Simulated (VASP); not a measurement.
# ZnWO4 (P2/c) in VASP: a series of runs

The runs below take ZnWO4 through single point, with r2SCAN.

Everything below comes from runs of VASP 6.6.1. Logs are shortened: lines on timing, memory, paths and dates and some standing lists are left out, and cuts for length are marked.

**1. The cell of the first run**

It takes space group P2/c (No. 13, monoclinic). Conventional cell: a = 4.674 Å, b = 5.724 Å, c = 4.914 Å, α = 90.00°, β = 90.56°, γ = 90.00°. Within 2.7 Å of Zn (site symmetry 2) lie 6 O at 2.03 to 2.21 Å. W (site symmetry 2) has 6 O at 1.79 to 2.14 Å within 2.4 Å. O (site symmetry 1) has 2 W at 1.90 to 2.14 Å and 1 Zn at 2.03 Å and 1 O at 2.45 Å within 2.5 Å. O (site symmetry 1) has 1 W at 1.79 Å and 2 Zn at 2.07 to 2.21 Å within 2.4 Å.

**2. Single point, r2SCAN**

File POSCAR:

```
ZnWO4
1.0
    4.6743806100      0.0000000000      0.0022210800
    0.0000000000      5.7236821800      0.0000000000
   -0.0503817700      0.0000000000      4.9134376500
Zn W O
2 2 8
Direct
    0.5000000000      0.6795048700      0.2500000000
    0.5000000000      0.3204951300      0.7500000000
    0.0000000000      0.1831141400      0.2500000000
    0.0000000000      0.8168858600      0.7500000000
    0.2167439100      0.1059808400      0.9365548700
    0.7832560900      0.1059808400      0.5634451300
    0.7832560900      0.8940191600      0.0634451300
    0.2167439100      0.8940191600      0.4365548700
    0.2561899000      0.3761111600      0.4028734600
    0.7438101000      0.3761111600      0.0971265400
    0.7438101000      0.6238888400      0.5971265400
    0.2561899000      0.6238888400      0.9028734600
```

File INCAR.step1:

```
SYSTEM = ZnWO4
PREC = Accurate
ENCUT = 520
ISMEAR = -1
SIGMA = 0.02
LREAL = .FALSE.
LASPH = .TRUE.
NELM = 80
NBANDS = 62
GGA = PE
ALGO = Normal
EDIFF = 1E-4
LWAVE = .TRUE.
LCHARG = .FALSE.
```

File INCAR.step2:

```
SYSTEM = ZnWO4
PREC = Accurate
ENCUT = 520
EDIFF = 1E-6
ISMEAR = -1
SIGMA = 0.02
LREAL = .FALSE.
LASPH = .TRUE.
NELM = 80
ALGO = Normal
ISIF = 2
LWAVE = .FALSE.
LCHARG = .FALSE.
METAGGA = R2SCAN
LMIXTAU = .TRUE.
NBANDS = 62
ISTART = 1
```

File KPOINTS:

```
Automatic mesh
0
G
  6 4 4
  0 0 0
```

Potentials or basis: VASP PAW PBE potentials, release 64 (Zn, W_sv, O).

The run is started by

```sh
cat potpaw_PBE.64/Zn/POTCAR potpaw_PBE.64/W_sv/POTCAR potpaw_PBE.64/O/POTCAR > POTCAR
cp INCAR.step1 INCAR
mpirun -np 1 vasp_std > vasp.out
cp INCAR.step2 INCAR
mpirun -np 1 vasp_std > vasp.out
```

OUTCAR:

```text
SYSTEM = ZnWO4
   PREC = Accurate
   ENCUT = 520
   EDIFF = 1E-6
   ISMEAR = -1
   LREAL = .FALSE.
   LASPH = .TRUE.
   NELM = 80
   ISIF = 2
   METAGGA = R2SCAN
   ISTART = 1

 ion  position               nearest neighbor table
   1  0.500  0.680  0.250-   7 2.03   8 2.03  11 2.07  12 2.07   9 2.21  10 2.21
   2  0.500  0.320  0.750-   5 2.03   6 2.03   9 2.07  10 2.07  11 2.21  12 2.21
   3  0.000  0.183  0.250-   9 1.79  10 1.79   5 1.90   6 1.90   7 2.14   8 2.14   4 3.23   4 3.23

   4  0.000  0.817  0.750-  11 1.79  12 1.79   7 1.90   8 1.90   5 2.14   6 2.14   3 3.23   3 3.23

   5  0.217  0.106  0.937-   3 1.90   2 2.03   4 2.14
   6  0.783  0.106  0.563-   3 1.90   2 2.03   4 2.14
   7  0.783  0.894  0.063-   4 1.90   1 2.03   3 2.14
   8  0.217  0.894  0.437-   4 1.90   1 2.03   3 2.14
   9  0.256  0.376  0.403-   3 1.79   2 2.07   1 2.21
  10  0.744  0.376  0.097-   3 1.79   2 2.07   1 2.21
  11  0.744  0.624  0.597-   4 1.79   1 2.07   2 2.21
  12  0.256  0.624  0.903-   4 1.79   1 2.07   2 2.21

  LATTYP: Found a simple monoclinic cell.
 ALAT       =     4.6743811377
 B/A-ratio  =     1.2244791367
 C/A-ratio  =     1.0511971109
 COS(beta)  =    -0.0097781985

  Lattice vectors:

 A1 = (   4.6743806100,   0.0000000000,   0.0022210800)
 A2 = (   0.0000000000,   5.7236821800,   0.0000000000)
 A3 = (  -0.0503817700,   0.0000000000,   4.9134376500)

Analysis of symmetry for initial positions (statically):
=====================================================================
 Subroutine PRICEL returns:
 Original cell was already a primitive cell.

 Routine SETGRP: Setting up the symmetry group for a
 simple monoclinic supercell.

 Subroutine GETGRP returns: Found  4 space group operations
 (whereof  2 operations were pure point group operations)
 out of a pool of  4 trial point group operations.

The static configuration has the point symmetry S_2 .
 The point group associated with its full space group is C_2h.

Analysis of symmetry for dynamics (positions and initial velocities):
=====================================================================
 Subroutine PRICEL returns:
 Original cell was already a primitive cell.

 Routine SETGRP: Setting up the symmetry group for a
 simple monoclinic supercell.

 Subroutine GETGRP returns: Found  4 space group operations
 (whereof  2 operations were pure point group operations)
 out of a pool of  4 trial point group operations.

[... 131 lines left out ...]
   PSTRESS=    0.0 pullay stress
   NELECT =     100.0000    total number of electrons
   NUPDOWN=      -1.0000    fix difference up-down
   EMIN   =  10.00;   EMAX   =-10.00  energy-range for DOS
   EFERMI =   0.00;   METHOD = LEGACY
   ISMEAR =    -1;   SIGMA  =   0.02  broadening in eV -4-tet -1-fermi 0-gaus
   EFERMI_NEDOS =   21; number of points for ismear=-14 and -15
   IALGO  =     38    algorithm
   IMIX   =      4    mixing-type and parameters
     AMIX     =   0.40;   BMIX     =  1.00
     AMIX_MAG =   1.60;   BMIX_MAG =  1.00
  volume/ion in A,a.u.               =      10.95        73.93
  Fermi-wavevector in a.u.,A,eV,Ry     =   1.494442  2.824086 30.386672  2.233357
  Thomas-Fermi vector in A             =   2.606714
   LORBIT       =      0    0 simple, 1 ext, 2 COOP (PROOUT), +10 PAW based schemes
   METAGGA = R2SCAN    functional components
   LHFCALC =     F    Hartree Fock is set to
   AEXX    =    0.0000 exact exchange contribution
   IVDW    =     0    specifies the selected vdW correction
   LEPSILON=     F    determine dielectric tensor
   LRPA    =     F    only Hartree local field effects (RPA)
 non-spin polarized calculation
  energy-cutoff  :      520.00
  volume of cell :      131.46
 maximum number of plane-waves:      3584
   NGX = 17   NGY = 21   NGZ = 19

 number of electron      99.9999974 magnetization

 Free energy of the ion-electron system (eV)
  ---------------------------------------------------
  ext. energy  EPLUGINS =         0.00000000
  ---------------------------------------------------
  free energy    TOTEN  =      -193.72089046 eV

  energy without entropy =     -193.72089046  energy(sigma->0) =     -193.72089046

 E-fermi :   2.9442     XC(G=0): -12.1846

 val. band max:        2.4938797507   @ k =   0.0000   0.2500   0.2500
 cond. band min:       5.7995242155   @ k =   0.0000   0.5000   0.0000
 fundamental gap:      3.3056444648
 Fermi energy:         2.9442184097

 k-point     1 :       0.0000    0.0000    0.0000
  band No.  band energies     occupation
      1     -73.6992      2.00000
      2     -73.6910      2.00000
      3     -37.3834      2.00000
      4     -37.3477      2.00000
      5     -37.3266      2.00000
      6     -37.2485      2.00000
[... 1549 lines left out ...]
     61      11.8364      0.00000
     62      12.4900      0.00000

 [... further k-points ...]

------------------------ aborting loop because EDIFF is reached ----------------------------------------

  FORCE on cell =-STRESS in cart. coord.  units (eV):
  Direction    XX          YY          ZZ          XY          YZ          ZX
  --------------------------------------------------------------------------------------
  -------------------------------------------------------------------------------------
  Total        2.4216411      1.9482144      2.4006158      0.0000000      0.0000000      0.1251523
  in kB       29.5143494     23.7443448     29.2580981      0.0000000      0.0000000      1.5253243
  external PRESSURE =      27.5055974 kB  Pullay stress =       0.0000000 kB

 VOLUME and BASIS-vectors are now :
 -----------------------------------------------------------------------------
  energy-cutoff  :      520.00
  volume of cell :      131.46
      direct lattice vectors                 reciprocal lattice vectors
     4.674380610  0.000000000  0.002221080     0.213931045  0.000000000  0.002193622
     0.000000000  5.723682180  0.000000000     0.000000000  0.174712706  0.000000000
    -0.050381770  0.000000000  4.913437650    -0.000096706  0.000000000  0.203522503

 POSITION                                       TOTAL-FORCE (eV/Angst)
 -----------------------------------------------------------------------------------
      2.32459      3.88927      1.22947         0.000000     -0.044464     -0.000000
      2.29940      1.83441      3.68619         0.000000      0.044464     -0.000000
     -0.01260      1.04809      1.22836         0.000000     -0.386298     -0.000000
     -0.03779      4.67560      3.68508         0.000000      0.386298     -0.000000
      0.96596      0.60660      4.60219         0.170778     -0.011442     -0.195647
      3.63285      0.60660      2.77019        -0.170778     -0.011442      0.195647
      3.65804      5.11708      0.31347        -0.170778      0.011442      0.195647
      0.99115      5.11708      2.14547         0.170778      0.011442     -0.195647
      1.17723      2.15274      1.98006         0.288895      0.291052      0.182251
      3.47196      2.15274      0.47888        -0.288895      0.291052     -0.182251
      3.44677      3.57094      2.93560        -0.288895     -0.291052     -0.182251
      1.15204      3.57094      4.43678         0.288895     -0.291052      0.182251
 -----------------------------------------------------------------------------------
    total drift:                               -0.000000     -0.000000     -0.000000

  FREE ENERGIE OF THE ION-ELECTRON SYSTEM (eV)
  ---------------------------------------------------
  free  energy   TOTEN  =      -193.7208904644 eV

  energy  without entropy=     -193.7208904644  energy(sigma->0) =     -193.72089046
```

OUTCAR.step1:

```text
SYSTEM = ZnWO4
   PREC = Accurate
   ENCUT = 520
   ISMEAR = -1
   LREAL = .FALSE.
   LASPH = .TRUE.
[... 1828 lines left out ...]
      3.47196      2.15274      0.47888        -0.447510      0.497986     -0.274970
      3.44677      3.57094      2.93560        -0.447510     -0.497986     -0.274970
      1.15204      3.57094      4.43678         0.447510     -0.497986      0.274970
 -----------------------------------------------------------------------------------
    total drift:                               -0.000000     -0.000000     -0.000000

  FREE ENERGIE OF THE ION-ELECTRON SYSTEM (eV)
  ---------------------------------------------------
  free  energy   TOTEN  =       -90.6754102023 eV

  energy  without entropy=      -90.6754102023  energy(sigma->0) =      -90.67541020
```

Wall time 9.2 min (1 thread of Intel Xeon 6975P-C (Granite Rapids), shared host); peak memory 0.45 GiB.

Results:

- Free energy: -193.7209 eV
- Pressure: 2.8 GPa
- Largest force: 0.449 eV/Å
- Band gap on the k mesh: 3.31 eV (least direct gap 3.34 eV)

Forces in eV/Å, atoms in the order of the input:
```
Zn   0.000 -0.044  0.000
Zn   0.000  0.044  0.000
W    0.000 -0.386  0.000
W    0.000  0.386  0.000
O    0.171 -0.011 -0.196
O   -0.171 -0.011  0.196
O   -0.171  0.011  0.196
O    0.171  0.011 -0.196
O    0.289  0.291  0.182
O   -0.289  0.291 -0.182
O   -0.289 -0.291 -0.182
O    0.289 -0.291  0.182
```

Caveat: the PAW data sets were made with another functional, which shifts forces and pressure a little; spin-orbit coupling is left out, which moves the levels of the heavy elements. r2SCAN opens gaps a little over a GGA but as a rule still falls short of measured ones.

**3. Single point, r2SCAN**

This run uses another cell than the first one, of 10.74 Å³/atom.

File POSCAR:

```
ZnWO4
1.0
    4.6430079900      0.0000000000      0.0022061800
    0.0000000000      5.6852670500      0.0000000000
   -0.0500436300      0.0000000000      4.8804605700
Zn W O
2 2 8
Direct
    0.5000000000      0.6789632179      0.2500000000
    0.5000000000      0.3210367821      0.7500000000
    0.0000000000      0.1838223502      0.2500000000
    0.0000000000      0.8161776498      0.7500000000
    0.2185861561      0.1052228078      0.9360658981
    0.7814138439      0.1052228078      0.5639341019
    0.7814138439      0.8947771922      0.0639341019
    0.2185861561      0.8947771922      0.4360658981
    0.2565955124      0.3784243479      0.4038967208
    0.7434044876      0.3784243479      0.0961032792
    0.7434044876      0.6215756521      0.5961032792
    0.2565955124      0.6215756521      0.9038967208
```

File INCAR.step1:

```
ALGO     = Normal         # electronic algorithm
EDIFF    = 1E-4           # SCF threshold, eV
ENCUT    = 520            # plane-wave cutoff, eV
GGA      = PE             # functional
ISMEAR   = -1             # smearing method
LASPH    = True           # aspherical terms in the spheres
LCHARG   = False          # write CHGCAR
LREAL    = False          # projectors in reciprocal space
LWAVE    = True           # write WAVECAR
NBANDS   = 62             # bands
NELM     = 100            # most SCF steps
PREC     = Accurate       # precision mode
SIGMA    = 0.02           # smearing width, eV
```

File INCAR.step2:

```
ALGO     = Normal         # electronic algorithm
EDIFF    = 1E-6           # SCF threshold, eV
ENCUT    = 520            # plane-wave cutoff, eV
ISIF     = 2              # what is computed and relaxed
ISMEAR   = -1             # smearing method
ISTART   = 1            
LASPH    = True           # aspherical terms in the spheres
LCHARG   = False          # write CHGCAR
LMIXTAU  = True         
LREAL    = False          # projectors in reciprocal space
LWAVE    = False          # write WAVECAR
METAGGA  = R2SCAN         # meta-GGA
NBANDS   = 62             # bands
NELM     = 100            # most SCF steps
PREC     = Accurate       # precision mode
SIGMA    = 0.02           # smearing width, eV
```

File KPOINTS:

```
k-points
0
Gamma
  6 4 4
```

Potentials or basis: VASP PAW PBE potentials, release 64 (Zn, W_sv, O).

The run is started by

```sh
cat potpaw_PBE.64/Zn/POTCAR potpaw_PBE.64/W_sv/POTCAR potpaw_PBE.64/O/POTCAR > POTCAR
cp INCAR.step1 INCAR
mpirun -np 1 vasp_std > vasp.out
cp INCAR.step2 INCAR
mpirun -np 1 vasp_std > vasp.out
```

Run time: 12 min. Hardware: 1 thread of Intel Xeon Platinum 8488C (Sapphire Rapids), shared host; peak memory 0.41 GiB.

It converged, with:

```
Free energy            : -193.6701 eV
Pressure               : 6.4 GPa
Largest force          : 0.452 eV/Å
Band gap on the k mesh : 3.29 eV (least direct gap 3.33 eV)
```

Forces in eV/Å, atoms in the order of the input:
```
Zn   0.000 -0.013  0.000
Zn   0.000  0.013  0.000
W    0.000 -0.380  0.000
W    0.000  0.380  0.000
O    0.172 -0.013 -0.192
O   -0.172 -0.013  0.192
O   -0.172  0.013  0.192
O    0.172  0.013 -0.192
O    0.291  0.294  0.182
O   -0.291  0.294 -0.182
O   -0.291 -0.294 -0.182
O    0.291 -0.294  0.182
```

Stress tensor (GPa, compression positive):
```
6.47 0.00 0.35
0.00 5.76 0.00
0.35 0.00 6.96
```

Levels at points of the mesh, in eV from the valence-band top:
| k point | band 48 | band 49 | band 50 | band 51 | band 52 | band 53 |
| --- | --- | --- | --- | --- | --- | --- |
| (0.00, 0.00, 0.00) | -0.44 | -0.40 | -0.28 | 3.71 | 4.22 | 4.22 |
| (0.50, 0.00, 0.00) | -0.28 | -0.26 | -0.26 | 3.95 | 3.97 | 4.02 |
| (0.00, 0.50, 0.00) | -0.67 | -0.50 | -0.05 | 3.29 | 4.17 | 4.38 |
| (0.50, 0.50, 0.00) | -0.71 | -0.56 | -0.36 | 3.81 | 4.18 | 4.18 |
| (0.00, 0.00, 0.50) | -0.61 | -0.10 | -0.10 | 3.86 | 3.86 | 4.21 |
| (0.50, 0.00, 0.50) | -0.46 | -0.30 | -0.30 | 4.09 | 4.09 | 4.36 |
| (0.00, 0.50, 0.50) | -0.66 | -0.29 | -0.29 | 3.84 | 3.84 | 4.37 |
| (0.50, 0.50, 0.50) | -0.94 | -0.43 | -0.43 | 4.08 | 4.08 | 4.33 |

Caveat: the cell stands under pressure; the PAW data sets were made with another functional, which shifts forces and pressure a little; spin-orbit coupling is left out, which moves the levels of the heavy elements.
